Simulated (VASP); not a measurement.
# SmS: how numerical settings change the zone-centre modes, part 2 of 2

Aim: test the modes of SmS against the numerical settings. The starting structure is a computed structure from the Materials Project.

VASP 6.6.1.

Results so far: reference T1u 195.3 cm⁻¹.

### Step 3. Modes with an 8×8×8 mesh

Level of this step: LDA, DFT+U (Sm f 6 eV), spin-polarised from a ferromagnetic start; plane waves and PAW (Sm, S) (VASP).

Against step 2 the input has an 8×8×8 mesh.

Input file INCAR:

```
SYSTEM = SmS
PREC = Accurate
ENCUT = 450
EDIFF = 1E-08
NELM = 150
ISMEAR = 1
SIGMA = 0.15
LREAL = .FALSE.
ALGO = Normal
GGA = CA
NBANDS = 18
ISPIN = 2
MAGMOM = 5 0
LDAU = .TRUE.
LDAUTYPE = 2
LDAUL = 3 -1
LDAUU = 6 0
LDAUJ = 0 0
LDAUPRINT = 1
LASPH = .TRUE.
LMAXMIX = 6
AMIX = 0.2
BMIX = 1E-04
AMIX_MAG = 0.8
BMIX_MAG = 1E-04
LORBIT = 11
LWAVE = .FALSE.
LCHARG = .FALSE.
KPAR = 4
IBRION = 6
NFREE = 2
POTIM = 0.015
NSW = 1
ISIF = 2
```

Input file POSCAR:

```
SmS
1.0
    0.0000000000      2.9038640841      2.9038640841
    2.9038640841      0.0000000000      2.9038640841
    2.9038640841      2.9038640841      0.0000000000
Sm S
1 1
Direct
    0.5000000000      0.5000000000      0.5000000000
    0.0000000000      0.0000000000      0.0000000000
```

Input file KPOINTS:

```
Automatic mesh
0
Gamma
8 8 8
0 0 0
```

PAW data sets: Sm and S (PBE family, release 64).

Command:

```
$ mpirun -np 4 vasp_std
```

Output:

```text
[banner, memory and clock lines left out]
running    4 mpi-ranks, on    1 nodes
[...]
[... a notice as in an earlier step ...]

 LDA part: xc-table for (Slater(with rela. corr.)+CA(PZ))
 , standard interpolation
 POSCAR, INCAR and KPOINTS ok, starting setup
[...]
entering main loop
       N       E                     dE             d eps       ncg     rms          rms(c)
DAV:   1     0.134812451168E+03    0.13481E+03   -0.75576E+03  2632   0.406E+03
DAV:   2     0.112345032741E+02   -0.12358E+03   -0.11256E+03  2670   0.326E+02
DAV:   3    -0.816050284853E+01   -0.19395E+02   -0.19027E+02  3434   0.136E+02
DAV:   4    -0.102431015199E+02   -0.20826E+01   -0.20154E+01  4012   0.327E+01
[...]
DAV:  20    -0.174453620221E+02    0.33433E-08   -0.22933E-07  3720   0.556E-03    0.166E-02
DAV:  21    -0.174453621194E+02   -0.97321E-07   -0.10436E-07  3620   0.466E-03    0.125E-02
DAV:  22    -0.174453621191E+02    0.30877E-09   -0.22614E-08  2566   0.316E-03
   1 F= -.17445362E+02 E0= -.17445991E+02  d E =0.188544E-02  mag=     5.9917
[... from here on, the cycles between the ionic steps are left out ...]
   2 F= -.17444934E+02 E0= -.17445561E+02  d E =0.188142E-02  mag=     5.9918
   3 F= -.17444934E+02 E0= -.17445561E+02  d E =0.188140E-02  mag=     5.9918
   4 F= -.17444936E+02 E0= -.17445563E+02  d E =0.188143E-02  mag=     5.9918
   5 F= -.17444936E+02 E0= -.17445563E+02  d E =0.188141E-02  mag=     5.9918
 Finite differences progress:
  Degree of freedom:   2/  2
  Displacement:        2/  2
  Total:               4/  4
```

It took 58 s on 4 MPI ranks of Intel Xeon Platinum 8488C (Sapphire Rapids), shared host; peak memory 1 GiB; 3.6 min of CPU time.

From OUTCAR (step 3):

```text
  Total       -0.0049790     -0.0112238     -0.0112238      0.0000000     -0.0000000      0.0000000
  in kB       -0.1628896     -0.3671914     -0.3671914      0.0000000     -0.0000000      0.0000000
  external PRESSURE =      -0.2990908 kB  Pullay stress =       0.0000000 kB

 POSITION                                       TOTAL-FORCE (eV/Angst)
 -----------------------------------------------------------------------------------
      2.90386      2.90386      2.90386        -0.056870      0.000000      0.000000
     -0.01500      0.00000      0.00000         0.056870      0.000000      0.000000
 -----------------------------------------------------------------------------------
    total drift:                               -0.000224     -0.000000     -0.000000

  FREE ENERGIE OF THE ION-ELECTRON SYSTEM (eV)
  ---------------------------------------------------
  free  energy   TOTEN  =       -17.4449355876 eV

  energy  without entropy=      -17.4468169949  energy(sigma->0) =      -17.44556272

 magnetization (x)
# of ion       s       p       d       f       tot
--------------------------------------------------
    1       -0.012  -0.070   0.063   5.724   5.705
    2       -0.007  -0.057   0.000   0.000  -0.063
--------------------------------------------------
tot         -0.018  -0.127   0.063   5.724   5.642

[... 1 part as in an earlier step ...]

[... 2 further parts left out ...]
[key lines of the parts left out:]
E-fermi :   3.9898
```

The last energy, forces and stress in OUTCAR belong to the last displaced cell, not to that of POSCAR.

With an 8×8×8 mesh the mode is T1u 197.6 cm⁻¹, +2.3 cm⁻¹ from the reference.

### Step 4. Modes with a cutoff of 340 eV

Against step 2 the input has ENCUT = 340.

Changes to INCAR since step 3:

```diff
@@ -2,3 +2,3 @@
 PREC = Accurate
-ENCUT = 450
+ENCUT = 340
 EDIFF = 1E-08
```

POSCAR is that of step 3.

Input file KPOINTS:

```
Automatic mesh
0
Gamma
14 14 14
0 0 0
```

Command:

```
$ mpirun -np 4 vasp_std
```

Output:

```text
[... set-up lines as in an earlier step ...]
 entering main loop
       N       E                     dE             d eps       ncg     rms          rms(c)
DAV:   1     0.125094630954E+03    0.12509E+03   -0.67268E+03  8688   0.238E+03
DAV:   2     0.844910823863E+01   -0.11665E+03   -0.10687E+03  9060   0.254E+02
DAV:   3    -0.807428543947E+01   -0.16523E+02   -0.16252E+02 10982   0.994E+01
DAV:   4    -0.102925671907E+02   -0.22183E+01   -0.21615E+01 13988   0.279E+01
[...]
DAV:  21    -0.174359692818E+02    0.24344E-07   -0.10845E-07 12448   0.240E-03    0.103E-02
DAV:  22    -0.174359692994E+02   -0.17616E-07   -0.14193E-08  8770   0.191E-03    0.600E-03
DAV:  23    -0.174359692965E+02    0.28831E-08   -0.54673E-09  8306   0.183E-03
   1 F= -.17435969E+02 E0= -.17436457E+02  d E =0.146410E-02  mag=     5.9955
[...]
2 F= -.17435552E+02 E0= -.17436041E+02  d E =0.146448E-02  mag=     5.9955
[...]
3 F= -.17435552E+02 E0= -.17436041E+02  d E =0.146447E-02  mag=     5.9955
[...]
4 F= -.17435554E+02 E0= -.17436042E+02  d E =0.146450E-02  mag=     5.9955
[...]
5 F= -.17435554E+02 E0= -.17436042E+02  d E =0.146449E-02  mag=     5.9955
 Finite differences progress:
  Degree of freedom:   2/  2
  Displacement:        2/  2
  Total:               4/  4
```

Run time: 2.7 min. Hardware: 4 MPI ranks; peak memory 1.7 GiB.

From OUTCAR (step 4):

```text
  Total        0.0376257      0.0312609      0.0312609     -0.0000000      0.0000000      0.0000000
  in kB        1.2309374      1.0227108      1.0227108     -0.0000000      0.0000000      0.0000000
  external PRESSURE =       1.0921197 kB  Pullay stress =       0.0000000 kB

 POSITION                                       TOTAL-FORCE (eV/Angst)
 -----------------------------------------------------------------------------------
      2.90386      2.90386      2.90386        -0.055492      0.000000      0.000000
     -0.01500      0.00000      0.00000         0.055492      0.000000      0.000000
 -----------------------------------------------------------------------------------
    total drift:                               -0.000187     -0.000000     -0.000000

  FREE ENERGIE OF THE ION-ELECTRON SYSTEM (eV)
  ---------------------------------------------------
  free  energy   TOTEN  =       -17.4355538023 eV

  energy  without entropy=      -17.4370182901  energy(sigma->0) =      -17.43604196

 magnetization (x)
# of ion       s       p       d       f       tot
--------------------------------------------------
    1       -0.012  -0.066   0.063   5.727   5.713
    2       -0.007  -0.057   0.000   0.000  -0.064
--------------------------------------------------
tot         -0.018  -0.123   0.063   5.727   5.649

[... 1 part as in an earlier step ...]

[... 2 further parts left out ...]
[key lines of the parts left out:]
E-fermi :   4.0228
```

With a cutoff of 340 eV the mode is T1u 195.1 cm⁻¹, -0.2 cm⁻¹ from the reference.

### Step 5. Modes with an 18×18×18 mesh

Against step 2 the input has an 18×18×18 mesh.

Changes to INCAR since step 4:

```diff
@@ -2,3 +2,3 @@
 PREC = Accurate
-ENCUT = 340
+ENCUT = 450
 EDIFF = 1E-08
```

POSCAR is that of step 4.

Input file KPOINTS:

```
Automatic mesh
0
Gamma
18 18 18
0 0 0
```

Command:

```
$ mpirun -np 4 vasp_std
```

Output:

```text
[... set-up lines as in an earlier step ...]
 entering main loop
       N       E                     dE             d eps       ncg     rms          rms(c)
DAV:   1     0.134610014916E+03    0.13461E+03   -0.75224E+03 17404   0.400E+03
DAV:   2     0.113155946197E+02   -0.12329E+03   -0.11277E+03 17878   0.325E+02
DAV:   3    -0.831879703061E+01   -0.19634E+02   -0.19180E+02 23000   0.132E+02
DAV:   4    -0.102574087190E+02   -0.19386E+01   -0.18837E+01 27334   0.325E+01
[...]
DAV:  20    -0.174442493204E+02   -0.12808E-06   -0.32566E-07 25812   0.599E-03    0.153E-02
DAV:  21    -0.174442493769E+02   -0.56425E-07   -0.72503E-08 22574   0.453E-03    0.468E-03
DAV:  22    -0.174442493756E+02    0.12665E-08   -0.10562E-08 16450   0.186E-03
   1 F= -.17444249E+02 E0= -.17444732E+02  d E =0.144669E-02  mag=     5.9951
[...]
2 F= -.17443831E+02 E0= -.17444312E+02  d E =0.144546E-02  mag=     5.9952
[...]
3 F= -.17443831E+02 E0= -.17444312E+02  d E =0.144546E-02  mag=     5.9952
[...]
4 F= -.17443832E+02 E0= -.17444314E+02  d E =0.144550E-02  mag=     5.9952
[...]
5 F= -.17443832E+02 E0= -.17444314E+02  d E =0.144547E-02  mag=     5.9952
 Finite differences progress:
  Degree of freedom:   2/  2
  Displacement:        2/  2
  Total:               4/  4
```

Wall time 5.4 min (4 MPI ranks); peak memory 3.9 GiB; 22 min of CPU time.

From OUTCAR (step 5):

```text
  Total        0.0044156     -0.0018653     -0.0018653      0.0000000     -0.0000000     -0.0000000
  in kB        0.1444585     -0.0610241     -0.0610241      0.0000000     -0.0000000     -0.0000000
  external PRESSURE =       0.0074701 kB  Pullay stress =       0.0000000 kB

 POSITION                                       TOTAL-FORCE (eV/Angst)
 -----------------------------------------------------------------------------------
      2.90386      2.90386      2.90386        -0.055680      0.000000      0.000000
     -0.01500      0.00000      0.00000         0.055680      0.000000      0.000000
 -----------------------------------------------------------------------------------
    total drift:                               -0.000202     -0.000000     -0.000000

  FREE ENERGIE OF THE ION-ELECTRON SYSTEM (eV)
  ---------------------------------------------------
  free  energy   TOTEN  =       -17.4438319906 eV

  energy  without entropy=      -17.4452774572  energy(sigma->0) =      -17.44431381

 magnetization (x)
# of ion       s       p       d       f       tot
--------------------------------------------------
    1       -0.012  -0.070   0.064   5.725   5.707
    2       -0.007  -0.057   0.000   0.000  -0.063
--------------------------------------------------
tot         -0.018  -0.127   0.064   5.725   5.643

[... 1 part as in an earlier step ...]

[... 2 further parts left out ...]
[key lines of the parts left out:]
E-fermi :   4.0194
```

With an 18×18×18 mesh the mode is T1u 195.5 cm⁻¹, +0.2 cm⁻¹ from the reference.

### Step 6. All runs side by side

```tsv
run	T1u	core minutes
reference	195.3	11.9
an 8×8×8 mesh	197.6	3.87
a cutoff of 340 eV	195.1	10.9
an 18×18×18 mesh	195.5	21.7
```

Modes are in cm⁻¹, degenerate ones as one, matched between runs by symmetry and order. A number in brackets counts the listed modes of one symmetry from the lowest. The symmetry labels come from an automatic analysis and can be wrong where levels nearly coincide. Core minutes are wall time times ranks of the run shown, on a shared host.

### Step 7. Outcome

```yaml
t1u_reference: 195.3 cm⁻¹
t1u_an_8x8x8_mesh: 197.6 cm⁻¹
t1u_a_cutoff_of_340_ev: 195.1 cm⁻¹
t1u_an_18x18x18_mesh: 195.5 cm⁻¹
```

**Reading.** The largest change comes with an 8×8×8 mesh: +2.3 cm⁻¹ in T1u. On finer settings the modes change by up to +0.2 cm⁻¹ in T1u with an 18×18×18 mesh. These runs have no gap; if the crystal is a semiconductor, they miss the splitting of its polar modes and hang more on mesh and smearing. Other changes move the modes by more: +2.3 cm⁻¹ in T1u with an 8×8×8 mesh. Further runs on this material are not shown.

[Lines on the potential files, build, host, timing and source positions are cut from VASP's logs without a mark.]

[Logs are printed without paths, hosts, clocks, repeated set-up lines and the standing remarks that a program may print on its own settings, such as how far it seeks lower states.]

[Hosts, paths, dates, database ids (printed as entryN), source tags and the programs' standing remarks are cut or masked in the printed files.]
